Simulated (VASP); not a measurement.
# NaLi3 (P1) in VASP: further runs

NaLi3 is run at these levels: PBEsol; tasks: single point.

Program: VASP 6.6.1. These are calculated values, not measurements. Logs are shortened: lines on timing, memory, paths and dates and some standing lists are left out, and cuts for length are marked.

## 1. The cell of the first run

The typed cell holds 4 atoms: a = 5.735 Å, b = 5.713 Å, c = 5.815 Å, α = 132.25°, β = 132.46°, γ = 69.31°.

## 2. Single point, PBEsol

INCAR reads:

```
ALGO = Normal
EDIFF = 1E-6
ENCUT = 750
GGA = PS
GGA_COMPAT = F
ISIF = 2
ISMEAR = 0
LASPH = T
LCHARG = T
LELF = T
LREAL = F
LVHAR = T
LWAVE = F
NBANDS = 16
NELM = 120
PREC = Accurate
SIGMA = 0.1
```

KPOINTS reads:

```
k-points
0
Gamma
  4 4 4
```

POSCAR reads:

```
NaLi3
1.0
   -2.3378370844      2.2787008398      4.7152648286
    2.2702086476     -2.3188798876      4.7015888323
    2.3959178279      2.3769606311     -4.7352830706
Na Li
1 3
Direct
    0.0138343082      0.0397980285      0.0109643008
    0.7543897526      0.2388254773      0.4940605685
    0.2431318247      0.7430202828      0.4725534405
    0.4810008269      0.4760577843     -0.0418229266
```

Potentials or basis: VASP PAW PBE potentials, release 64 (Na_pv, Li_sv).

The run is started by

```sh
$ cat potpaw_PBE.64/Na_pv/POTCAR potpaw_PBE.64/Li_sv/POTCAR > POTCAR
$ mpirun -np 1 vasp_std > vasp.out
```

OUTCAR:

```text
EDIFF = 1E-6
   ENCUT = 750
   GGA = PS
   ISIF = 2
   ISMEAR = 0
   LASPH = T
   LREAL = F
   NELM = 120
   PREC = Accurate

 ion  position               nearest neighbor table
   1  0.014  0.040  0.011-
   2  0.754  0.239  0.494-
   3  0.243  0.743  0.473-
   4  0.481  0.476  0.958-

  LATTYP: Found a triclinic cell.
 ALAT       =     4.6560667773
 B/A-ratio  =     1.3980425493
 C/A-ratio  =     1.2300091419
 COS(alpha) =     0.0021111779
 COS(beta)  =     0.4095498368
 COS(gamma) =     0.6973998086

  Lattice vectors:

 A1 = (   0.0580807435,   4.6556614709,  -0.0200182420)
 A2 = (  -4.6080457320,   4.5975807274,   0.0136759963)
 A3 = (   2.3282893911,   2.3367815833,   4.6815705903)

Analysis of symmetry for initial positions (statically):
=====================================================================
 Subroutine PRICEL returns:
 Original cell was already a primitive cell.

 Routine SETGRP: Setting up the symmetry group for a
 triclinic supercell.

 Subroutine GETGRP returns: Found  1 space group operations
 (whereof  1 operations were pure point group operations)
 out of a pool of  2 trial point group operations.

The static configuration has the point symmetry C_1 .

Analysis of symmetry for dynamics (positions and initial velocities):
=====================================================================
 Subroutine PRICEL returns:
 Original cell was already a primitive cell.

 Routine SETGRP: Setting up the symmetry group for a
 triclinic supercell.

 Subroutine GETGRP returns: Found  1 space group operations
 (whereof  1 operations were pure point group operations)
 out of a pool of  2 trial point group operations.

The dynamic configuration has the point symmetry C_1 .

 Subroutine INISYM returns: Found  1 space group operations
 (whereof  1 operations are pure point group operations),
 and found     1 'primitive' translations

----------------------------------------------------------------------------------------
[... 90 lines left out ...]
   ICHARG =      2    charge: 1-file 2-atom 10-const
   ISPIN  =      1    spin polarized calculation?
   LNONCOLLINEAR =      F non collinear calculations
   LSORBIT =      F    spin-orbit coupling
   LASPH  =      T    aspherical Exc in radial PAW
   ENCUT  =  750.0 eV  55.12 Ry    7.42 a.u.  12.81 12.76 12.98*2*pi/ulx,y,z
   NELM   =    120;   NELMIN=  2; NELMDL= -5     # of ELM steps
   EDIFF  = 0.1E-05   stopping-criterion for ELM
   LREAL  =      F    real-space projection
   EDIFFG = 0.1E-04   stopping-criterion for IOM
   NSW    =      0    number of steps for IOM
   IBRION =     -1    ionic relax: 0-MD 1-quasi-New 2-CG
   NFREE  =      0    steps in history (QN), initial steepest desc. (CG)
   ISIF   =      2    stress and relaxation
   ISYM   =      2    0-nonsym 1-usesym 2-fastsym
   POTIM  = 0.5000    time-step for ionic-motion
   TEBEG  =    0.0;   TEEND  =   0.0 temperature during run
   PSTRESS=    0.0 pullay stress
   NELECT =      16.0000    total number of electrons
   NUPDOWN=      -1.0000    fix difference up-down
   EMIN   =  10.00;   EMAX   =-10.00  energy-range for DOS
   EFERMI =   0.00;   METHOD = LEGACY
   ISMEAR =     0;   SIGMA  =   0.10  broadening in eV -4-tet -1-fermi 0-gaus
   EFERMI_NEDOS =   21; number of points for ismear=-14 and -15
   IALGO  =     38    algorithm
   IMIX   =      4    mixing-type and parameters
     AMIX     =   0.40;   BMIX     =  1.00
     AMIX_MAG =   1.60;   BMIX_MAG =  1.00
  volume/ion in A,a.u.               =      25.57       172.53
  Fermi-wavevector in a.u.,A,eV,Ry     =   0.882151  1.667023 10.587916  0.778190
  Thomas-Fermi vector in A             =   2.002743
   LORBIT       =      0    0 simple, 1 ext, 2 COOP (PROOUT), +10 PAW based schemes
   GGA     = PS    functional components
   LHFCALC =     F    Hartree Fock is set to
   AEXX    =    0.0000 exact exchange contribution
   IVDW    =     0    specifies the selected vdW correction
   LEPSILON=     F    determine dielectric tensor
   LRPA    =     F    only Hartree local field effects (RPA)
 non-spin polarized calculation
 Gauss-broadening in eV      SIGMA  =   0.10
  energy-cutoff  :      750.00
  volume of cell :      102.26
 maximum number of plane-waves:      4795
 NGX is ok and might be reduce to    54
   NGX = 25   NGY = 25   NGZ = 25

 number of electron      16.0000000 magnetization

 Free energy of the ion-electron system (eV)
  ---------------------------------------------------
  ext. energy  EPLUGINS =         0.00000000
  ---------------------------------------------------
  free energy    TOTEN  =        -7.07862409 eV

  energy without entropy =       -7.07252287  energy(sigma->0) =       -7.07557348

 E-fermi :   0.5390     XC(G=0):  -6.7506

 val. band max:        0.5219111525   @ k =   0.5000   0.5000   0.2500
 cond. band min:       0.5470979184   @ k =  -0.0000   0.0000   0.5000
 fundamental gap:      0.0251867660
 Fermi energy:         0.5389601239

 k-point     1 :       0.0000    0.0000    0.0000
  band No.  band energies     occupation
      1     -45.9803      2.00000
      2     -45.9733      2.00000
      3     -45.9715      2.00000
      4     -23.8640      2.00000
      5     -23.8615      2.00000
      6     -23.8561      2.00000
[... 433 lines left out ...]
      3     -45.9729      2.00000
      4     -23.8654      2.00000
      5     -23.8618      2.00000
      6     -23.8560      2.00000
[... 8 lines left out ...]
     15       7.0472      0.00000
     16       7.2231      0.00000

 [... further k-points ...]

------------------------ aborting loop because EDIFF is reached ----------------------------------------

  FORCE on cell =-STRESS in cart. coord.  units (eV):
  Direction    XX          YY          ZZ          XY          YZ          ZX
  --------------------------------------------------------------------------------------
  -------------------------------------------------------------------------------------
  Total       -0.1703487     -0.0905932     -0.7441276     -0.1595030      0.0219648      0.1454097
  in kB       -2.6689059     -1.4193521    -11.6584777     -2.4989827      0.3441298      2.2781787
  external PRESSURE =      -5.2489119 kB  Pullay stress =       0.0000000 kB

 VOLUME and BASIS-vectors are now :
 -----------------------------------------------------------------------------
  energy-cutoff  :      750.00
  volume of cell :      102.26
      direct lattice vectors                 reciprocal lattice vectors
    -2.337837084  2.278700840  4.715264829    -0.001906261  0.215276524  0.107097415
     2.270208648 -2.318879888  4.701588832     0.215116067 -0.002220431  0.107727993
     2.395917828  2.376960631 -4.735283071     0.211687192  0.212161819  0.002425495

 POSITION                                       TOTAL-FORCE (eV/Angst)
 -----------------------------------------------------------------------------------
      0.08428     -0.03470      0.20043        -0.225785     -0.009408     -0.209026
     -0.03773      2.33958      2.34049        -0.001582     -0.090755      0.124314
      2.25061     -0.04571      2.40213         0.060350      0.041547      0.071713
      2.25196      2.26969     -0.03097         0.167017      0.058615      0.012998
 -----------------------------------------------------------------------------------
    total drift:                               -0.000473     -0.000051     -0.000163

  FREE ENERGIE OF THE ION-ELECTRON SYSTEM (eV)
  ---------------------------------------------------
  free  energy   TOTEN  =        -7.0786240884 eV

  energy  without entropy=       -7.0725228728  energy(sigma->0) =       -7.07557348
```

OSZICAR:

```text
N       E                     dE             d eps       ncg     rms          rms(c)
DAV:   1     0.939472733307E+02    0.93947E+02   -0.79923E+03  1152   0.124E+03
DAV:   2     0.669159935476E+01   -0.87256E+02   -0.84326E+02  1192   0.304E+02
DAV:   3    -0.635782569739E+01   -0.13049E+02   -0.12806E+02  2192   0.630E+01
DAV:   4    -0.704789078769E+01   -0.69007E+00   -0.68554E+00  1560   0.192E+01
DAV:   5    -0.711239698044E+01   -0.64506E-01   -0.64483E-01  1944   0.354E+00    0.915E-01
DAV:   6    -0.709059666388E+01    0.21800E-01   -0.21374E-02  1744   0.151E+00    0.531E-01
DAV:   7    -0.707888023802E+01    0.11716E-01   -0.16391E-02  1808   0.991E-01    0.746E-02
DAV:   8    -0.707864534621E+01    0.23489E-03   -0.17292E-03  1728   0.479E-01    0.281E-02
DAV:   9    -0.707862609329E+01    0.19253E-04   -0.58359E-05  1784   0.730E-02    0.116E-02
DAV:  10    -0.707862414703E+01    0.19463E-05   -0.78253E-06  1880   0.257E-02    0.252E-03
DAV:  11    -0.707862408836E+01    0.58676E-07   -0.96341E-07  1280   0.114E-02
   1 F= -.70786241E+01 E0= -.70755735E+01  d E =-.610122E-02
```

Run time: 4.3 min. Hardware: 1 thread of Intel Xeon (Emerald Rapids), shared host; peak memory 0.41 GiB.

What came out:

* Free energy: -7.0786 eV
* Pressure: -0.5 GPa
* Largest force: 0.308 eV/Å
* Band gap on the k mesh: zero (bands 8 and 9 overlap by 1.94 eV)

Forces in eV/Å, atoms in the order of the input:
```
Na  -0.226 -0.009 -0.209
Li  -0.002 -0.091  0.124
Li   0.060  0.042  0.072
Li   0.167  0.059  0.013
```

Levels at points of the mesh, in eV from the Fermi level:
| k point | band 5 | band 6 | band 7 | band 8 | band 9 | band 10 | band 11 | band 12 |
| --- | --- | --- | --- | --- | --- | --- | --- | --- |
| (0.00, 0.00, 0.00) | -24.40 | -24.40 | -3.58 | 1.28 | 2.64 | 2.74 | 3.23 | 3.40 |
| (0.50, 0.00, 0.00) | -24.40 | -24.39 | -1.85 | -1.64 | 0.80 | 1.18 | 2.98 | 3.89 |
| (0.00, 0.50, 0.00) | -24.40 | -24.40 | -1.85 | -1.64 | 0.67 | 1.26 | 3.11 | 3.73 |
| (0.50, 0.50, 0.00) | -24.40 | -24.40 | -0.76 | -0.46 | -0.10 | 0.08 | 1.72 | 1.94 |
| (0.00, 0.00, 0.50) | -24.40 | -24.40 | -0.88 | -0.61 | 0.01 | 0.19 | 1.93 | 2.09 |
| (0.50, 0.00, 0.50) | -24.40 | -24.40 | -1.88 | -1.68 | 0.76 | 1.40 | 3.12 | 3.87 |
| (0.00, 0.50, 0.50) | -24.40 | -24.39 | -1.85 | -1.68 | 0.78 | 1.32 | 3.13 | 3.75 |
| (0.50, 0.50, 0.50) | -24.40 | -24.40 | -2.25 | -2.04 | 1.40 | 1.45 | 3.43 | 3.74 |

Caveat: the k points lie up to 0.38 Å⁻¹ apart, too coarse for converged energies and pressures of a metal; the PAW data sets were made with another functional, which shifts forces and pressure a little.

## 3. Single point, PBEsol

INCAR reads:

```
PREC = Accurate ; ENCUT = 750
EDIFF = 1E-6 ; ISMEAR = 0
SIGMA = 0.1 ; LREAL = F
LASPH = T ; NELM = 120
ALGO = Normal ; ISIF = 2
LWAVE = F ; LCHARG = F
GGA = PS ; NBANDS = 16
GGA_COMPAT = F
```

KPOINTS reads:

```
Automatic mesh
0
Gamma
  1 1 1
```

POSCAR is that of step 2.

Potentials or basis: VASP PAW PBE potentials, release 64 (Na_pv, Li_sv).

The run is started by

```sh
$ cat potpaw_PBE.64/Na_pv/POTCAR potpaw_PBE.64/Li_sv/POTCAR > POTCAR
$ mpirun -np 1 vasp_gam > vasp.out
```

Run time: 10 s. Hardware: 1 thread of Intel Xeon 8481C, shared host; peak memory 0.34 GiB.

Results (log left out):

```
Free energy   : -5.8864 eV
Pressure      : 0.1 GPa
Largest force : 0.355 eV/Å
```

Forces in eV/Å, atoms in the order of the input:
```
Na  -0.100  0.021 -0.339
Li   0.014  0.006  0.264
Li   0.076 -0.014 -0.005
Li   0.010 -0.012  0.080
```

Stress tensor (GPa, compression positive):
```
-10.80  -0.17   0.38
 -0.17 -10.76   0.02
  0.38   0.02  21.92
```

Levels at points of the mesh, in eV from the Fermi level:
```csv
k point,band 4,band 5,band 6,band 7,band 8,band 9,band 10,band 11,band 12,band 13
"(0.00, 0.00, 0.00)",-26.49,-26.49,-26.43,-5.33,-0.59,0.90,1.00,1.54,1.76,1.80
```

Caveat: the k points lie up to 1.50 Å⁻¹ apart, too coarse for converged energies, forces and pressures; the PAW data sets were made with another functional, which shifts forces and pressure a little.

The gap in the log of VASP goes by the Fermi energy; the results here count the filled bands.